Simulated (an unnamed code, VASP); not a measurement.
## BeS in two plane-wave programs

Aim: how closely do two programs agree when they are given the same cell, functional and k mesh? The cell is taken from a series of runs on this material, whose earlier steps may have relaxed, scaled, displaced or heated it; both programs get it as it stands.

Main program and level: unnamed code; plane waves, with VASP 6.6.1 beside it; PBEsol.

**1. The starting structure**

The structure is cubic, space group F-43m (No. 216). The conventional cell has a = 4.850 Å, b = 4.850 Å, c = 4.850 Å, α = 90.00°, β = 90.00°, γ = 90.00°. Nearest to Be lie 4 S at 2.10 Å. Nearest to S lie 4 Be at 2.10 Å. Farther neighbours and most contacts between anions are not listed.

As a file:

```cif
data_structure
_symmetry_space_group_name_H-M 'F-43m'
_symmetry_Int_Tables_number 216
_cell_length_a 4.8500
_cell_length_b 4.8500
_cell_length_c 4.8500
_cell_angle_alpha 90.000
_cell_angle_beta 90.000
_cell_angle_gamma 90.000
_cell_volume 114.08
loop_
_atom_site_label
_atom_site_type_symbol
_atom_site_symmetry_multiplicity
_atom_site_Wyckoff_symbol
_atom_site_fract_x
_atom_site_fract_y
_atom_site_fract_z
_atom_site_occupancy
Be1 Be 4 a 0.00000 0.00000 0.00000 1
S1 S 4 d 0.25000 0.25000 0.75000 1
```

**2. The unnamed code: relaxation of cell and atoms, PBEsol**

The unnamed code runs on its default PAW (the set named soft_2) files.

The relaxed volume is the usual yardstick between codes: in a stiff, nearly cubic crystal its relative difference is about their pressure difference at one cell divided by the bulk modulus.

File input.yaml:

```yaml
crystal:
  lattice:
    - [0.0, 2.425, 2.425]
    - [2.425, 0.0, 2.425]
    - [2.425, 2.425, 0.0]
  atoms:
    - { symbol: Be, position: [0.0, 0.0, 0.0] }
    - { symbol: S, position: [0.25, 0.25, 0.25] }
kpoints:
  mp_grid: { grid: [8, 8, 8] }
hamiltonian:
  xc: pbesol
scf:
  occupations: { method: gaussian, width: 0.02 }
output:
  forces: true
  stress: true
  eigenvalues: true
relax:
  adjacent_minimum: "off"
  f_tol: 0.005
  max_steps: 60
  cell: { stress_tol: 0.03 }
```

Launch:

```bash
$ dft run input.yaml --threads 4 --pin off --max-ram 8192MiB --backend cpu --events-out ev --progress --plain --runs-dir out
```

Numbers of over 12 decimals in the logs are rounded to 6 here.

Output:

```text
Engine: dft, aarch64-unknown-linux-gnu
Pseudopotentials: kind: paw
Pseudopotential: Be, paw, valence charge 2, recommended cutoff 420 eV (normal), Be.paw
Pseudopotential: S, paw, valence charge 6, recommended cutoff 420 eV (normal), S.paw
Functional definition: PBEsol
  exchange = pbesol_x
  correlation = pbesol_c
Crystal: 2 atoms, lattice volume = 28.521 Å³
Basis set: ecut = 420 eV, 537 PW (Γ), exchange–correlation on 48×48×48 points (8 copies of the dense FFT grid, shifted against one another)
Bands: 8, of which v1, the nominal top of the filled ones, is band 4 counted from 1 (3 counted from 0)
Symmetry: 24 space group operations
Space group: F-43m (ITA 216), of the structure as read, at distance tolerance 3.1e-5 Å
k-points: 29 of 512 (time reversal used)
Non-local potential: Be, projectors of the file, l = 0: 2, l = 1: 2, l = 2: 1
Non-local potential: S, projectors of the file, l = 0: 2, l = 1: 2, l = 2: 2
PAW form: soft (Blöchl's): semilocal exchange-correlation on the pseudo side does not see the compensation charge
PAW frozen core: Be, regenerated for the run's functional, and the local potential with it (the file was generated under x = pbe(κ = 0.804, μ = 0.219515), c = pbe(β = 0.066725))
PAW frozen core: S, regenerated for the run's functional, and the local potential with it (the file was generated under x = pbe(κ = 0.804, μ = 0.219515), c = pbe(β = 0.066725))
PAW one-centre angular grid: Be, 110 points (default); XC on 64 Gauss nodes
PAW one-centre angular grid: S, 110 points (default); XC on 64 Gauss nodes
Initial density: superposition of atomic densities (neutral atoms: chi_scale 0, normalization atom), corrected by the library's trained network
Initial wavefunctions: pseudopotential atomic-orbital guess
Functional: x = pbesol(κ = 0.804, μ = 0.123457), c = pbesol(β = 0.046)
SCF iter   1: F=—  HF=-977.444763 eV  |F-HF|=—  |Δ(HF+E_count)|=         —  Δρ=3.47e-3  dr2=4.70e-3  ethr=1.77e-3  ⟨swp⟩=5.5  Hψ=1926  notcnv=0
preconditioner: auto → none  [insulator: Δε(μ)=2.883 eV  Ē_g=12.699 eV  σ=0.020 eV  W_gap=1.00  n_scr=0 (ndim 8)  ℏωp=19.7 eV  f_vac=0.000  D(μ)=0.00/eV (n_scr^D=0)  ε∞_Penn≈3.4]
SCF iter   2: F=—  HF=-977.443363 eV  |F-HF|=—  |Δ(HF+E_count)|=   1.40e-3  Δρ=1.16e-3  dr2=4.18e-4  ethr=5.87e-5  ⟨swp⟩=2.9  Hψ=671  notcnv=0
SCF iter   3: F=—  HF=-977.443429 eV  |F-HF|=—  |Δ(HF+E_count)|=   6.52e-5  Δρ=2.72e-4  dr2=1.43e-5  ethr=5.22e-6  ⟨swp⟩=2.0  Hψ=337  notcnv=0
SCF iter   4: F=—  HF=-977.443458 eV  |F-HF|=—  |Δ(HF+E_count)|=   2.98e-5  Δρ=3.51e-5  dr2=2.82e-7  ethr=1.79e-7  ⟨swp⟩=1.9  Hψ=318  notcnv=0
SCF iter   5: F=—  HF=-977.443459 eV  |F-HF|=—  |Δ(HF+E_count)|=   1.50e-7  Δρ=2.67e-5  dr2=2.70e-7  ethr=3.52e-9  ⟨swp⟩=2.0  Hψ=348  notcnv=0
SCF iter   6: F=-977.443458 eV  HF=-977.443459 eV  |F-HF|=3.21e-8  |Δ(HF+E_count)|=   7.91e-8  Δρ=1.09e-5  dr2=4.54e-8  ethr=1.25e-9  ⟨swp⟩=3.0  Hψ=812  notcnv=0
SCF 1 converged in 6 iterations: F = -977.443458 eV  dr2 = 4.54e-8
  greatest PAW one-centre occupation: 0.845 electrons in one spin orbital (limit 2), on the S atom at site 1 (counted from 0), in its partial waves of l = 0
relax step   1: F+E_penalty+E_count = -977.44345847 eV  Δ(F+E_penalty+E_count) = +0.000e0 eV  max|allowed force component| = 1.758e-16 eV/Å  Δτ_max = 0.0000 Å  P = -0.709 GPa  Ω = 28.521 Å³  (6 SCF iters, dr2 threshold 1.00e-7 eV, accepted)
[...]
relax step   2: F+E_penalty+E_count = -977.44384887 eV  Δ(F+E_penalty+E_count) = -3.904e-4 eV  max|allowed force component| = 2.660e-17 eV/Å  Δτ_max = 0.0000 Å  P = -0.303 GPa  Ω = 28.400 Å³  energy of the carried Pulay correction = +6.236e-6 eV  (3 SCF iters, dr2 threshold 2.00e-7 eV, accepted)
[...]
relax step   3: F+E_penalty+E_count = -977.44393775 eV  Δ(F+E_penalty+E_count) = -8.889e-5 eV  max|allowed force component| = 6.708e-17 eV/Å  Δτ_max = 0.0000 Å  P = +0.004 GPa  Ω = 28.310 Å³  energy of the carried Pulay correction = +1.087e-5 eV  (3 SCF iters, dr2 threshold 2.00e-7 eV, accepted)
[...]
relax step   4: F+E_penalty+E_count = -977.44392561 eV  Δ(F+E_penalty+E_count) = +1.214e-5 eV  max|allowed force component| = 4.857e-17 eV/Å  Δτ_max = 0.0000 Å  P = +0.003 GPa  Ω = 28.310 Å³  stress off target by 3.34e-3 GPa  SCF on the basis re-selected at this cell (its energy is not comparable with the rows above)  (4 SCF iters)
basis re-selected at this cell: Δ(F+E_penalty+E_count) = +1.214e-5 eV, ΔP = -0.000 GPa vs the last step (what re-selecting the basis moved, of the pressure what is left beyond the Pulay correction that the steps carried, after the strain that the cell walked since its last selection, with what the two solves' SCF thresholds leave and, on support functions, any second-order correction that the steps lacked; it is no m [...]
SCF converged after 4 iterations
Free energy (F): -977.443926 eV
Harris-Foulkes:  -977.443926 eV  (|F-HF|=2.50e-12)
Internal energy: -977.443926 eV  (E = F + TS)
E sigma→0 (E₀):  -977.443926 eV
Fermi energy:    6.841535 eV
--- Per-component energies (eV) ---
  E_band       = 1.452398
  E_kinetic    = 128.176055
  E_local      = -114.320386  (includes V_loc(G=0)·N_el)
  E_nonlocal   = 32.928557
  E_hartree    = 34.918486
  E_xc         = -116.169857
  E_vxc        = -108.783967  (∫ρ·V_xc dr)
  E_paw        = -641.481190  (= ΣΔE_a)
  E_vpaw       = -6.384834  (= ΣTr[D̂ρ^β])
  E_aug_tail   = 0.000001  (compensation charges beyond the density's cutoff)
  E_ewald      = -301.567073
  E_core_change = 0.071481  (= ΣΔE_core)
  E_smearing   = -0.000000  (= −TS)
  E_closure    = 0.000000  (closes the sum)
  Σ components = -977.443926   (vs F -977.443926, Δ=0.00e0)
--- Forces (eV/Å), atoms counted from 1 ---
  atom   1  Be     0.00000000     0.00000000    -0.00000000
  atom   2  S     -0.00000000    -0.00000000    -0.00000000
  max |Σ_I F_I| component: 6.94e-17 eV/Å
--- Stress (GPa, compression-positive) ---
        0.003336      -0.000000      -0.000000
       -0.000000       0.003336       0.000000
       -0.000000       0.000000       0.003336
  P = ⅓ Tr σ = 0.0033 GPa (0.033 kbar)
--- Band table (eV; the first three rows and the last of 29) ---
  k-point 0: bands = ["-8.3759", "5.3876", "5.3876", "5.3876", "10.9666", "10.9666", "10.9666", "11.1554"]
  k-point 1: bands = ["-8.1952", "4.1563", "5.1834", "5.1834", "10.8845", "11.3273", "11.3273", "12.4753"]
  k-point 2: bands = ["-7.6960", "2.0135", "4.7784", "4.7784", "10.8392", "11.8687", "11.8687", "14.5771"]
  k-point 28: bands = ["-6.1084", "1.0810", "1.4186", "1.9472", "11.7024", "13.3173", "13.7393", "14.2081"]
--- Relaxed structure (3 steps of the walk, 3 accepted, 1 SCFs on fresh bases) ---
  F+E_penalty+E_count = -977.44392561 eV   max|allowed force component| = 4.857e-17 eV/Å   (the final SCF, on the basis selected at the relaxed cell)
  cell:  # Å, volume = 28.3097 Å³
    - [0, 2.418996, 2.418996]
    - [2.418996, 0, 2.418996]
    - [2.418996, 2.418996, 0]
  atoms:
    - { symbol: Be, position: [0, 0, 0] }
    - { symbol: S, position: [0.25, 0.25, 0.25] }
```

Wall time 1.1 s (4 threads of Arm Neoverse V2, shared host); peak memory 0.28 GiB.

Reading the cycles: dr2 is the Hartree energy of the density residual (eV), the measure of convergence; HF is the Harris–Foulkes estimate of the energy, which meets the free energy F at convergence.

**3. VASP: relaxation of cell and atoms, PBEsol**

The same cell, functional, mesh and smearing now go to VASP, with its own data sets.

Lines of VASP's logs that name or quote its potential files are left out.

File INCAR:

```
SYSTEM = BeS
PREC = Accurate ; ENCUT = 600
EDIFF = 1E-7 ; ISMEAR = 0
SIGMA = 0.02 ; LREAL = .False.
LASPH = .True. ; NELM = 60
ALGO = Normal ; ISIF = 3
LWAVE = .False. ; LCHARG = .False.
GGA = PS ; IBRION = 2
NSW = 80 ; EDIFFG = -0.005
```

File POSCAR:

```
BeS
1.0
    0.0000000000      2.4250000000      2.4250000000
    2.4250000000      0.0000000000      2.4250000000
    2.4250000000      2.4250000000      0.0000000000
Be S
1 1
Direct
    0.0000000000      0.0000000000      0.0000000000
    0.2500000000      0.2500000000      0.2500000000
```

File KPOINTS:

```
regular mesh
0
Gamma
  8 8 8
  0 0 0
```

The projector-augmented-wave data sets are Be and S (PBE family, release 64).

Launch:

```bash
$ mpirun -np 1 vasp_std > vasp.out
```

Output:

```text
[banner, memory and clock lines left out]
POSCAR found type information on POSCAR BeS
 POSCAR found :  2 types and       2 ions
|                                                                             |
|                                                                             |
|     You enforced a specific xc type in the INCAR file but a different       |
|     [... a line on the potential file left out ...]
|     I HOPE YOU KNOW WHAT YOU ARE DOING!                                     |
|                                                                             |

 LDA part: xc-table for (Slater+PW92), standard interpolation
 POSCAR, INCAR and KPOINTS ok, starting setup
 FFT: planning ... GRIDC
 FFT: planning ... GRID_SOFT
 FFT: planning ... GRID
 WAVECAR not read
 entering main loop
N       E                     dE             d eps       ncg     rms          rms(c)
DAV:   1     0.231362151441E+02    0.23136E+02   -0.42413E+03   464   0.952E+02
DAV:   2    -0.998201319087E+01   -0.33118E+02   -0.32038E+02   704   0.131E+02
DAV:   3    -0.107466193772E+02   -0.76461E+00   -0.76461E+00   560   0.252E+01
DAV:   4    -0.107500258314E+02   -0.34065E-02   -0.34065E-02   776   0.199E+00
DAV:   5    -0.107500280325E+02   -0.22011E-05   -0.22011E-05   584   0.373E-02    0.533E+00
DAV:   6    -0.106118499499E+02    0.13818E+00   -0.13624E-01   496   0.210E+00    0.355E+00
DAV:   7    -0.105638819753E+02    0.47968E-01   -0.12674E-01   624   0.219E+00    0.805E-01
DAV:   8    -0.105640859170E+02   -0.20394E-03   -0.52633E-03   616   0.481E-01    0.114E-01
DAV:   9    -0.105641199586E+02   -0.34042E-04   -0.30053E-04   592   0.138E-01    0.266E-02
DAV:  10    -0.105641351878E+02   -0.15229E-04   -0.31008E-05   656   0.401E-02    0.925E-03
DAV:  11    -0.105641372059E+02   -0.20181E-05   -0.43315E-06   560   0.149E-02    0.477E-03
DAV:  12    -0.105641373170E+02   -0.11114E-06   -0.27257E-07   616   0.394E-03    0.879E-04
DAV:  13    -0.105641373778E+02   -0.60782E-07   -0.38479E-08   304   0.116E-03
   1 F= -.10564137E+02 E0= -.10564137E+02  d E =-.105641E+02
       N       E                     dE             d eps       ncg     rms          rms(c)
DAV:   1    -0.105656323422E+02   -0.14950E-02   -0.26709E-02   480   0.111E+00    0.274E-01
DAV:   2    -0.105645185277E+02    0.11138E-02   -0.31692E-03   568   0.329E-01    0.969E-02
DAV:   3    -0.105643899373E+02    0.12859E-03   -0.65755E-04   584   0.150E-01    0.553E-02
DAV:   4    -0.105643870390E+02    0.28983E-05   -0.69497E-06   520   0.230E-02    0.436E-02
DAV:   5    -0.105643858885E+02    0.11505E-05   -0.79731E-06   512   0.190E-02    0.720E-03
DAV:   6    -0.105643856557E+02    0.23274E-06   -0.21330E-07   584   0.404E-03    0.585E-03
DAV:   7    -0.105643858070E+02   -0.15128E-06   -0.12467E-08   240   0.912E-04    0.699E-04
DAV:   8    -0.105643857924E+02    0.14639E-07   -0.17806E-09   256   0.393E-04
   2 F= -.10564386E+02 E0= -.10564386E+02  d E =-.248415E-03
       N       E                     dE             d eps       ncg     rms          rms(c)
DAV:   1    -0.105644459852E+02   -0.60178E-04   -0.96190E-04   480   0.209E-01    0.516E-02
DAV:   2    -0.105644063260E+02    0.39659E-04   -0.11438E-04   568   0.626E-02    0.183E-02
DAV:   3    -0.105644013105E+02    0.50155E-05   -0.23692E-05   584   0.284E-02    0.102E-02
DAV:   4    -0.105644009007E+02    0.40983E-06   -0.25288E-07   512   0.438E-03    0.807E-03
DAV:   5    -0.105644001552E+02    0.74550E-06   -0.28110E-07   472   0.356E-03    0.139E-03
DAV:   6    -0.105644001870E+02   -0.31813E-07   -0.71845E-09   232   0.769E-04
   3 F= -.10564400E+02 E0= -.10564400E+02  d E =-.262809E-03
[... lines that VASP prints between these steps are left out, but for these:]
 reached required accuracy - stopping structural energy minimisation
```

OUTCAR, selected parts (step 3):

```text
 ion  position               nearest neighbor table
   1  0.000  0.000  0.000-   2 2.10   2 2.10   2 2.10   2 2.10
   2  0.250  0.250  0.250-   1 2.10   1 2.10   1 2.10   1 2.10

----------------------------------------------------------------------------------------

  volume of cell :      28.5210

  direct lattice vectors                    reciprocal lattice vectors
     0.000000000  2.425000000  2.425000000    -0.206185567  0.206185567  0.206185567
     2.425000000  0.000000000  2.425000000     0.206185567 -0.206185567  0.206185567
     2.425000000  2.425000000  0.000000000     0.206185567  0.206185567 -0.206185567

 Following reciprocal coordinates:
            Coordinates               Weight
  0.000000  0.000000  0.000000      1.000000
  0.125000  0.000000  0.000000      8.000000
  0.250000  0.000000  0.000000      8.000000
  0.375000  0.000000  0.000000      8.000000
  0.500000  0.000000  0.000000      4.000000
  0.125000  0.125000  0.000000      6.000000
  0.250000  0.125000  0.000000     24.000000
  0.375000  0.125000  0.000000     24.000000
  0.500000  0.125000  0.000000     24.000000
 -0.375000  0.125000  0.000000     24.000000
 -0.250000  0.125000  0.000000     24.000000
 -0.125000  0.125000  0.000000     12.000000
  0.250000  0.250000  0.000000      6.000000
  0.375000  0.250000  0.000000     24.000000
  0.500000  0.250000  0.000000     24.000000
 -0.375000  0.250000  0.000000     24.000000
 -0.250000  0.250000  0.000000     12.000000
  0.375000  0.375000  0.000000      6.000000
  0.500000  0.375000  0.000000     24.000000
 -0.375000  0.375000  0.000000     12.000000
  0.500000  0.500000  0.000000      3.000000
  0.375000  0.250000  0.125000     24.000000
  0.500000  0.250000  0.125000     48.000000
 -0.375000  0.250000  0.125000     24.000000
 [... further k-points ...]
   k-points           NKPTS =     29   k-points in BZ     NKDIM =     29   number of bands    NBANDS=      8
   number of dos      NEDOS =    301   number of ions     NIONS =      2
[...]
2       0.8305      2.00000
      3       3.5933      2.00000
      4       3.5933      2.00000
      5       9.6686      0.00000
      6      10.7145      0.00000
      7      10.7145      0.00000
      8      13.3927      0.00000

 k-point     4 :       0.3750    0.0000    0.0000
  band No.  band energies     occupation
      1      -8.2376      2.00000
      2      -0.9605      2.00000
      3       3.2688      2.00000
      4       3.2688      2.00000
      5       9.6215      0.00000
      6      10.7652      0.00000
      7      10.7652      0.00000
      8      14.8276      0.00000

 k-point     5 :       0.5000    0.0000    0.0000
  band No.  band energies     occupation
      1      -7.9031      2.00000
      2      -1.6982      2.00000
      3       3.1506      2.00000
      4       3.1506      2.00000
      5       9.5998      0.00000
      6      10.6825      0.00000
      7      10.6825      0.00000
      8      15.2047      0.00000

 k-point     6 :       0.1250    0.1250    0.0000
  band No.  band energies     occupation
      1      -9.3128      2.00000
      2       3.2158      2.00000
      3       3.5977      2.00000
      4       3.5977      2.00000
      5       9.3247      0.00000
      6      10.7787      0.00000
      7      10.7787      0.00000
      8      11.1029      0.00000

 [... further k-points ...]

------------------------ aborting loop because EDIFF is reached ----------------------------------------

  FORCE on cell =-STRESS in cart. coord.  units (eV):
  Direction    XX          YY          ZZ          XY          YZ          ZX
  --------------------------------------------------------------------------------------
  augment   -17.36698   -17.36698   -17.36698    -0.00000    -0.00000    -0.00000
  -------------------------------------------------------------------------------------
  Total        0.0003773      0.0003773      0.0003773      0.0000000      0.0000000      0.0000000
  in kB        0.0213107      0.0213107      0.0213107      0.0000000      0.0000000      0.0000000
  external PRESSURE =       0.0213107 kB  Pullay stress =       0.0000000 kB

 VOLUME and BASIS-vectors are now :
 -----------------------------------------------------------------------------
  energy-cutoff  :      600.00
  volume of cell :       28.36
      direct lattice vectors                 reciprocal lattice vectors
    -0.000000000  2.420528225  2.420528225    -0.206566482  0.206566482  0.206566482
     2.420528225 -0.000000000  2.420528225     0.206566482 -0.206566482  0.206566482
     2.420528225  2.420528225 -0.000000000     0.206566482  0.206566482 -0.206566482

 POSITION                                       TOTAL-FORCE (eV/Angst)
 -----------------------------------------------------------------------------------
      0.00000      0.00000      0.00000         0.000000      0.000000      0.000000
      1.21026      1.21026      1.21026        -0.000000     -0.000000     -0.000000
 -----------------------------------------------------------------------------------
    total drift:                               -0.000000     -0.000000      0.000000

  FREE ENERGIE OF THE ION-ELECTRON SYSTEM (eV)
  ---------------------------------------------------
  free  energy   TOTEN  =       -10.5644001870 eV

  energy  without entropy=      -10.5644001870  energy(sigma->0) =      -10.56440019

 reached required accuracy - stopping structural energy minimisation

[... 18 further parts left out ...]
```

**4. Differences**

Known differences besides the potentials themselves: the cutoff is 420 eV in the unnamed code and 600 eV in VASP; the unnamed code makes its cores anew for this functional, VASP keeps those of its PBE data sets; the unnamed code adds a Pulay correction to the stress that steers its cell, VASP none. Total energies have different zeros and are not compared.

Both answers:

```csv
quantity,unnamed code,VASP,difference
volume (Å³),28.31,28.36,-0.19 %
"edge a after relaxation, in the typed setting (Å)",3.421,3.423,-0.06 %
```

**5. Results**

```yaml
difference_in_volume_relaxation_of_cell_and_atoms_pbesol: -0.19 %
```

**Reading.** The difference in volume is -0.19 % (relaxation of cell and atoms, PBEsol), within the 1.2 % picked in this series as the mark of a large difference, as far as the stopping tolerances let one tell. How closely two codes agree says nothing of how well the functional describes the real material.

[Lines on the potential files, build, host, timing and source positions are cut from VASP's logs without a mark.]

[Logs are printed without paths, hosts, clocks, repeated set-up lines and the standing remarks that a program may print on its own settings, such as how far it seeks lower states.]

[Hosts, paths, dates, database ids (printed as entryN), source tags and the programs' standing remarks are cut or masked in the printed files.]

[VASP runs that did not converge can be left out without a line of their own.]
